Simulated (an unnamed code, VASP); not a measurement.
# CsH (Fm-3m): VASP beside the unnamed code

Aim: how closely do two programs agree when they are given the same cell, functional and k mesh? The cell is taken from a series of runs on this material, whose earlier steps may have relaxed, scaled, displaced or heated it; both programs get it as it stands.

Program: the unnamed code. Level of theory: plane waves, with VASP 6.6.1 beside it; HSE06. Results are calculated unless marked as measured.

## Step 1: The starting structure

It takes space group Fm-3m (No. 225, cubic). Conventional cell: a = 6.250 Å, b = 6.250 Å, c = 6.250 Å, α = 90.00°, β = 90.00°, γ = 90.00°. Cs has 6 H at 3.12 Å nearest. Nearest to H lie 6 Cs at 3.12 Å. Farther neighbours are not listed.

## Step 2: unnamed code: single point, HSE06

The unnamed code runs on its default PAW (the set named soft_2) files.

With cell and atoms fixed, the geometry can't cause a difference; cores, projectors, grids and the points listed under the comparison can.

Input file input.yaml:

```yaml
crystal:
  lattice:
    - [0.0, 3.12476527, 3.12476527]
    - [3.12476527, 0.0, 3.12476527]
    - [3.12476527, 3.12476527, 0.0]
  atoms:
    - { symbol: Cs, position: [0.0, 0.0, 0.0] }
    - { symbol: H, position: [0.5, 0.5, 0.5] }
basis:
  ecutwfc: 420.0
  ecutrho_ratio: 4
  xc_grid: 2
  fft_grid_basis: typed
  precision: f64
kpoints:
  mp_grid: { grid: [3, 3, 3] }
  band_path: { path: [VBM, CBM], npoints: 1 }
hamiltonian:
  xc: hse06
  pseudopotentials: { kind: paw }
scf:
  max_iter: 100
  occupations: { method: fixed }
output:
  forces: true
checkpoint:
  write: "../host.hyb.run"
  compress: false
  write_wavefunctions: true
  write_every: 100000
```

Run with:

```bash
$ dft run input.yaml --threads 4 --pin off --max-ram 9420MiB --backend cpu --events-out ev --progress --plain --runs-dir out
```

Numbers of over 12 decimals in the logs are rounded to 6 here.

Log:

```text
Engine: dft, x86_64-unknown-linux-gnu
Pseudopotentials: kind: paw
Pseudopotential: Cs, paw, valence charge 9, recommended cutoff 420 eV (normal), Cs.paw
Pseudopotential: H, paw, valence charge 1, recommended cutoff 420 eV (normal), H.paw
Functional definition: HSE06
  parameter a = 0.25
  parameter omega = 0.11/bohr
  exchange = pbe_x - a*pbe_x_sr(omega) + a*exact_x_sr(omega)
  correlation = pbe_c
davidson cushion auto → on  (no smearing: the cushion is to keep the highest requested band from converging to the state above it; pin scf.eigensolver.cushion to override)
Crystal: 2 atoms, lattice volume = 61.021 Å³
Basis set: ecut = 420 eV, 1243 PW (Γ), exchange–correlation on 60×60×60 points (8 copies of the dense FFT grid, shifted against one another)
Bands: 9, of which v1, the nominal top of the filled ones, is band 5 counted from 1 (4 counted from 0)
Symmetry: 48 space group operations
Space group: Fm-3m (ITA 225), of the structure as read, at distance tolerance 3.9e-5 Å
k-points: 4 of 27
Non-local potential: Cs, projectors of the file, l = 0: 3, l = 1: 2, l = 2: 2, l = 3: 2
Non-local potential: H, projectors of the file, l = 0: 2, l = 1: 1
PAW form: soft (Blöchl's): semilocal exchange-correlation on the pseudo side does not see the compensation charge
PAW frozen core: Cs, regenerated for the run's functional, and the local potential with it (the file was generated under x = pbe(κ = 0.804, μ = 0.219515), c = pbe(β = 0.066725))
PAW one-centre angular grid: Cs, 194 points (default); XC on 96 Gauss nodes
PAW one-centre angular grid: H, 110 points (default); XC on 64 Gauss nodes
Initial density: superposition of atomic densities (neutral atoms: chi_scale 0, normalization atom), corrected by the library's trained network
Initial wavefunctions: pseudopotential atomic-orbital guess
Functional: x = pbe(κ = 0.804, μ = 0.219515), c = pbe(β = 0.066725), warm-up for x = pbe(κ = 0.804, μ = 0.219515) + 0.25 (exact − pbe) at short range (hse, ω = 0.207870 Å⁻¹), c = pbe(β = 0.066725); HSE06 as pw.x's `hse` composes it (authors' and Libxc's form: `xc: wpbeh`)
SCF iter   1: F=—  HF=-5686.957703 eV  |F-HF|=—  |Δ(HF+E_count)|=         —  Δρ=6.77e-4  dr2=3.42e-4  ethr=1.77e-3  ⟨swp⟩=3.5  Hψ=316  notcnv=0
preconditioner: auto → none  [insulator: Δε(μ)=3.463 eV  Ē_g=11.555 eV  n_scr=14 (ndim 8)  ℏωp=13.4 eV  f_vac=0.014]
iter 2 solved again at ethr=2.15e-7 eV; its pass at ethr=3.42e-6 eV (dr2=2.15e-5 eV) is discarded
SCF iter   2: F=-5686.957847 eV  HF=-5686.957818 eV  |F-HF|=2.93e-5  |Δ(HF+E_count)|=   1.14e-4  Δρ=1.69e-4  dr2=2.21e-5  ethr=2.15e-7  ⟨swp⟩=3.5  Hψ=243  notcnv=0  defer=1
SCF 1 stopped early in 2 iterations: F = -5686.957847 eV  dr2 = 2.21e-5
  greatest PAW one-centre occupation: 0.927 electrons in one spin orbital (limit 2), on the Cs atom at site 0 (counted from 0), in its partial waves of l = 0
Initial density: handed on by an earlier stage of this run
Initial wavefunctions: those handed on with the density
Functional: x = pbe(κ = 0.804, μ = 0.219515) + 0.25 (exact − pbe) at short range (hse, ω = 0.207870 Å⁻¹), c = pbe(β = 0.066725); HSE06 as pw.x's `hse` composes it (authors' and Libxc's form: `xc: wpbeh`)
Exchange kernel: α = 0.2500, screened, ω = 0.2079 Å⁻¹, Wigner–Seitz truncation, v(0) = 985.1197 eV·Å³, q-mesh 3×3×3, nearest image of the exchange supercell L = 13.26 Å, pair-density grid 15×15×15, without the augmentation charges, whose exchange is taken in its separable form by FFT convolution over the k-point mesh (sized by the pseudopotential files, 25×25×25 at the most), smooth part of the exact exchange by density-matrix convolution
Frozen-core exchange: fock
SCF iter   1: F=—  HF=-5691.966458 eV  |F-HF|=—  |Δ(HF+E_count)|=         —  Δρ=1.38e-3  dr2=1.37e-3  ethr=2.21e-6  ⟨swp⟩=8.5  Hψ=218  notcnv=0
preconditioner: auto → none  [insulator: Δε(μ)=4.413 eV  Ē_g=12.963 eV  n_scr=14 (ndim 8)  ℏωp=13.4 eV  f_vac=0.014]
SCF iter   2: F=—  HF=-5691.966253 eV  |F-HF|=—  |Δ(HF+E_count)|=   2.05e-4  Δρ=6.92e-4  dr2=2.77e-4  ethr=2.21e-6  ⟨swp⟩=3.2  Hψ=119  notcnv=0
SCF iter   3: F=—  HF=-5691.967556 eV  |F-HF|=—  |Δ(HF+E_count)|=   1.30e-3  Δρ=2.86e-4  dr2=6.78e-5  ethr=1.41e-6  ⟨swp⟩=3.2  Hψ=109  notcnv=0
SCF iter   4: F=—  HF=-5691.967556 eV  |F-HF|=—  |Δ(HF+E_count)|=   3.02e-7  Δρ=5.71e-5  dr2=3.32e-6  ethr=6.37e-7  ⟨swp⟩=3.0  Hψ=98  notcnv=0
SCF iter   5: F=-5691.967571 eV  HF=-5691.967571 eV  |F-HF|=4.04e-7  |Δ(HF+E_count)|=   1.51e-5  Δρ=3.09e-5  dr2=9.33e-7  ethr=1.63e-8  ⟨swp⟩=4.5  Hψ=149  notcnv=0
SCF 2 stopped early in 5 iterations: F = -5691.967571 eV  dr2 = 9.33e-7
  greatest PAW one-centre occupation: 0.930 electrons in one spin orbital (limit 2), on the Cs atom at site 0 (counted from 0), in its partial waves of l = 0
hybrid outer 1: dexx = +1.468e-3 eV, tail = 4.70e-6 eV
Exchange kernel: α = 0.2500, screened, ω = 0.2079 Å⁻¹, Wigner–Seitz truncation, v(0) = 985.1197 eV·Å³, q-mesh 3×3×3, nearest image of the exchange supercell L = 13.26 Å, pair-density grid 15×15×15, without the augmentation charges, whose exchange is taken in its separable form by FFT convolution over the k-point mesh (sized by the pseudopotential files, 25×25×25 at the most), smooth part of the exact exchange by density-matrix convolution
Frozen-core exchange: fock
SCF iter   1: F=—  HF=-5691.967641 eV  |F-HF|=—  |Δ(HF+E_count)|=         —  Δρ=2.22e-5  dr2=2.74e-7  ethr=2.35e-7  ⟨swp⟩=3.0  Hψ=92  notcnv=0
preconditioner: auto → none  [insulator: Δε(μ)=4.415 eV  Ē_g=12.987 eV  n_scr=14 (ndim 8)  ℏωp=13.4 eV  f_vac=0.016]
SCF iter   2: F=-5691.967641 eV  HF=-5691.967641 eV  |F-HF|=2.11e-9  |Δ(HF+E_count)|=   3.82e-8  Δρ=6.29e-6  dr2=1.43e-8  ethr=2.05e-9  ⟨swp⟩=4.2  Hψ=131  notcnv=0
SCF 3 converged in 2 iterations: F = -5691.967641 eV  dr2 = 1.43e-8
  Residual-converged pass: ⟨swp⟩=3.0  Hψ=86  notcnv=0  max |occ|·‖R‖ = 6.3e-6 eV (tolerance 6.7e-6 eV)  dr2=1.47e-8  dr2_onsite=1.20e-9  max |Δocc| = 0.0e0
hybrid outer 2: dexx = +6.341e-8 eV, tail = 3.22e-8 eV, Δε = 1.43e-3 eV (about 1.39e-4 eV left of the loop's levels)
NSCF: frozen V_eff on 16 k-points
NSCF: frozen V_eff on 16 k-points
[...]
hybrid SCF converged: 2 outer / 7 inner (+2 warm-up), last move |dexx| = 6.34e-8 eV, tail = 3.22e-8 eV
Stability not checked: this state was not tested for a lower state beside it, because the functional holds exact exchange (a hybrid, or Hartree-Fock), whose exchange loop this test does not read (fock_operator; see scf.lower_state_search)
Free energy (F): -5691.967642 eV
Frozen-core exchange: fock
Harris-Foulkes:  -5691.967642 eV  (|F-HF|=2.11e-9)
Internal energy: -5691.967642 eV  (E = F + TS)
E sigma→0 (E₀):  -5691.967642 eV
Fermi energy:    2.584108 eV
--- Per-component energies (eV) ---
  E_band       = -68.163544
  E_kinetic    = 155.746456
  E_local      = -251.765830  (includes V_loc(G=0)·N_el)
  E_nonlocal   = 31.499483
  E_hartree    = 84.265224
  E_xc         = -147.537916
  E_vxc        = -111.426693  (∫ρ·V_xc dr)
  E_exx        = -17.755724  (= α·E_x^exact, valence–valence)
  E_paw        = -5090.536345  (= ΣΔE_a)
  E_vpaw       = -25.234727  (= ΣTr[D̂ρ^β])
  E_aug_tail   = -0.001062  (compensation charges beyond the density's cutoff)
  E_ewald      = -455.724124
  E_core_change = -0.157801  (= ΣΔE_core)
  E_smearing   = -0.000000  (= −TS)
  E_closure    = -0.000002  (closes the sum)
  Σ components = -5691.967642   (vs F -5691.967642, Δ=0.00e0)
--- Forces (eV/Å), atoms counted from 1 ---
  atom   1  Cs     0.00000000    -0.00000000     0.00000000
  atom   2  H      0.00000000     0.00000000    -0.00000000
  max |Σ_I F_I| component: 5.06e-30 eV/Å
--- Band table (eV) ---
  k-point 0: bands = ["-19.7747", "-5.1560", "-5.1560", "-5.1560", "1.1867", "9.4678", "9.4678"]
  k-point 1: bands = ["-19.6920", "-5.9898", "-5.2423", "-5.2423", "2.5841", "6.9988", "9.2173"]
  k-point 2: bands = ["-19.6658", "-5.8747", "-5.4090", "-5.4090", "1.9596", "7.5581", "8.8572"]
  k-point 3: bands = ["-19.6374", "-5.8711", "-5.7848", "-5.3691", "2.4044", "7.5051", "8.7752"]
  guard bands above this table: 2 of the run's 9 bands. The solve was not asked for them (output.publish_guard_bands: true or output.eigenvalues: true publishes all)
```

Elapsed: 13 s, on 4 threads of Intel Xeon 6975P-C (Granite Rapids), shared host; peak memory 0.66 GiB.

Reading the cycles: dr2 is the Hartree energy of the density residual (eV), the measure of convergence; HF is the Harris–Foulkes estimate of the energy, which meets the free energy F at convergence.

## Step 3: VASP: single point, HSE06

The same cell, functional and mesh now go to VASP, with its own data sets.

Lines of VASP's logs that name or quote its potential files are left out.

The run reads the wave functions of an earlier VASP run, which isn't shown here.

Input file INCAR:

```
SYSTEM = CsH
PREC = Accurate
ENCUT = 400
EDIFF = 1E-06
NELM = 100
ISMEAR = 0
SIGMA = 0.01
LREAL = .FALSE.
ALGO = Normal
LHFCALC = .TRUE.
AEXX = 0.25
GGA = PE
HFSCREEN = 0.208
LASPH = .TRUE.
NBANDS = 11
PRECFOCK = Fast
LORBIT = 11
LWAVE = .FALSE.
LCHARG = .FALSE.
KPAR = 2
NCORE = 2
ISIF = 2
```

Input file POSCAR:

```
CsH
1.0
    0.0000000000      3.1247652700      3.1247652700
    3.1247652700      0.0000000000      3.1247652700
    3.1247652700      3.1247652700      0.0000000000
Cs H
1 1
Direct
    0.0000000000      0.0000000000      0.0000000000
    0.5000000000      0.5000000000      0.5000000000
```

Input file KPOINTS:

```
Automatic mesh
0
Gamma
3 3 3
0 0 0
```

The projector-augmented-wave data sets are Cs_sv and H (PBE family, release 64).

Run with:

```bash
$ mpirun -np 4 vasp_std
```

Log:

```text
[banner, memory and clock lines left out]
running    4 mpi-ranks, on    1 nodes
 distrk:  each k-point on    2 cores,    2 groups
 distr:  one band on    2 cores,    1 groups

 POSCAR found type information on POSCAR CsH
 POSCAR found :  2 types and       2 ions
 LDA part: xc-table for (Slater+PW92), standard interpolation
 found WAVECAR, reading the header
 POSCAR, INCAR and KPOINTS ok, starting setup
 FFT: planning ... GRIDC
 FFT: planning ... GRID_SOFT
 FFT: planning ... GRID
 reading WAVECAR
 the WAVECAR file was read successfully
 initial charge from wavefunction
 entering main loop
       N       E                     dE             d eps       ncg     rms          rms(c)
DAV:   1    -0.520114272871E+01   -0.52011E+01   -0.38528E-01    88   0.441E+00    0.100E+00
DAV:   2    -0.520282187980E+01   -0.16792E-02   -0.44811E-03    94   0.350E-01    0.638E-01
DAV:   3    -0.520236529984E+01    0.45658E-03   -0.49250E-04    88   0.151E-01    0.379E-01
DAV:   4    -0.520226421868E+01    0.10108E-03   -0.18574E-04    88   0.906E-02    0.224E-01
DAV:   5    -0.520224537418E+01    0.18845E-04   -0.40857E-05    88   0.481E-02    0.132E-01
DAV:   6    -0.520224402487E+01    0.13493E-05   -0.82133E-06    91   0.245E-02    0.780E-02
DAV:   7    -0.520224555597E+01   -0.15311E-05   -0.22689E-06    88   0.141E-02    0.461E-02
DAV:   8    -0.520224770569E+01   -0.21497E-05   -0.84000E-07    74   0.877E-03    0.272E-02
DAV:   9    -0.520224905623E+01   -0.13505E-05   -0.35808E-07    74   0.562E-03    0.160E-02
DAV:  10    -0.520225009120E+01   -0.10350E-05   -0.14798E-07    63   0.347E-03    0.952E-03
DAV:  11    -0.520225073156E+01   -0.64035E-06   -0.72158E-08    44   0.239E-03
   1 F= -.52022507E+01 E0= -.52022507E+01  d E =-.166368E-39
```

OUTCAR, selected parts (step 3):

```text
ion  position               nearest neighbor table
   1  0.000  0.000  0.000-
   2  0.500  0.500  0.500-

  LATTYP: Found a face centered cubic cell.
 ALAT       =     6.2495305400

 Subroutine GETGRP returns: Found 48 space group operations
 (whereof 48 operations were pure point group operations)

The static configuration has the point symmetry O_h .

 Found      4 irreducible k-points:

   k-points           NKPTS =      4   k-points in BZ     NKDIM =     27   number of bands    NBANDS=     11

   dimension x,y,z NGX =    30 NGY =   30 NGZ =   30
   dimension x,y,z NGXF=    60 NGYF=   60 NGZF=   60

   ENCUT  =  400.0 eV  29.40 Ry    5.42 a.u.   7.21  7.21  7.21*2*pi/ulx,y,z

   NELECT =      10.0000    total number of electrons

 k-points in reciprocal lattice and weights: Automatic mesh
   0.00000000  0.00000000  0.00000000       0.037
   0.33333333  0.00000000  0.00000000       0.296
   0.33333333  0.33333333  0.00000000       0.222
  -0.33333333  0.33333333  0.00000000       0.444

  exchange ACFDT corr.  =         0.00000000  see jH, gK, PRB 81, 115126

 average (electrostatic) potential at core
       1 -45.7961       2 -28.7380

 E-fermi :  -0.7040

 k-point     1 :       0.0000    0.0000    0.0000
  band No.  band energies     occupation
      1     -23.1930      2.00000
      2      -8.5550      2.00000
      3      -8.5550      2.00000
      4      -8.5550      2.00000
      5      -2.1979      2.00000
      6       6.0880      0.00000
      7       6.0880      0.00000
      8       6.0880      0.00000
      9       6.9440      0.00000
     10       8.0647      0.00000
    ...

 k-point     2 :       0.3333    0.0000    0.0000
  band No.  band energies     occupation
      1     -23.1111      2.00000
      2      -9.3846      2.00000
      3      -8.6408      2.00000
      4      -8.6408      2.00000
      5      -0.7963      2.00000
      6       3.6219      0.00000
      7       5.8431      0.00000
      8       5.8431      0.00000
      9       7.3776      0.00000
     10       8.3997      0.00000
    ...

 k-point     3 :       0.3333    0.3333    0.0000
  band No.  band energies     occupation
      1     -23.0851      2.00000
      2      -9.2701      2.00000
      3      -8.8067      2.00000
      4      -8.8067      2.00000
      5      -1.4244      2.00000
      6       4.1797      0.00000
      7       5.4877      0.00000
      8       7.7690      0.00000
      9       7.7690      0.00000
     10       8.6798      0.00000
    ...

  Total        0.2314924      0.2314924      0.2314924      0.0000000      0.0000000     -0.0000000
  in kB        6.0780610      6.0780610      6.0780610      0.0000000      0.0000000     -0.0000000
  external PRESSURE =       6.0780610 kB  Pullay stress =       0.0000000 kB

  energy-cutoff  :      400.00
  volume of cell :       61.02
      direct lattice vectors                 reciprocal lattice vectors
     0.000000000  3.124765270  3.124765270    -0.160012019  0.160012019  0.160012019
     3.124765270  0.000000000  3.124765270     0.160012019 -0.160012019  0.160012019
     3.124765270  3.124765270  0.000000000     0.160012019  0.160012019 -0.160012019

 POSITION                                       TOTAL-FORCE (eV/Angst)
 -----------------------------------------------------------------------------------
      0.00000      0.00000      0.00000         0.000000     -0.000000     -0.000000
      3.12477      3.12477      3.12477        -0.000000      0.000000      0.000000
 -----------------------------------------------------------------------------------
    total drift:                               -0.000000      0.000000     -0.000000

  FREE ENERGIE OF THE ION-ELECTRON SYSTEM (eV)
  ---------------------------------------------------
  free  energy   TOTEN  =        -5.2022507316 eV

  energy  without entropy=       -5.2022507316  energy(sigma->0) =       -5.20225073

 total charge
# of ion       s       p       d       tot
------------------------------------------
    1        2.152   4.729   0.035   6.916
    2        0.495   0.000   0.000   0.495
--------------------------------------------------
tot          2.647   4.730   0.035   7.411

[... 1 further part left out ...]
```

The k-mesh is coarse for exact exchange; levels may shift by about 0.1 eV on a finer one.

## Step 4: Comparison

Known differences besides the potentials themselves: exact exchange at q = 0 is treated differently, which shows on coarse meshes; VASP keeps PBE cores, the unnamed code makes them for the functional; fixed occupations in the unnamed code, narrow Gaussian smearing in VASP; the cutoff is 420 eV in the unnamed code and 400 eV in VASP; VASP takes a coarser grid for exact exchange (PRECFOCK = Fast). Total energies have different zeros and are not compared.

Compared:

```csv
quantity,unnamed code,VASP,difference
gap on the k mesh (eV),4.415,4.418,-0.004
```

A gap on the mesh is an upper bound, since the band edges may lie between its points.

## Step 5: What came out

```yaml
difference_in_gap_on_the_k_mesh_single_point_hse06: -0.0035 eV
```

The difference in gap on the k mesh is -0.0035 eV (single point, HSE06), within the 0.08 eV picked in this series as the mark of a large difference. How closely two codes agree says nothing of how well the functional describes the real material.

[Lines on the potential files, build, host, timing and source positions are cut from VASP's logs without a mark.]

[Logs are printed without paths, hosts, clocks, repeated set-up lines and the standing remarks that a program may print on its own settings, such as how far it seeks lower states.]

[Hosts, paths, dates, database ids (printed as entryN), source tags and the programs' standing remarks are cut or masked in the printed files.]

[VASP runs that did not converge can be left out without a line of their own.]
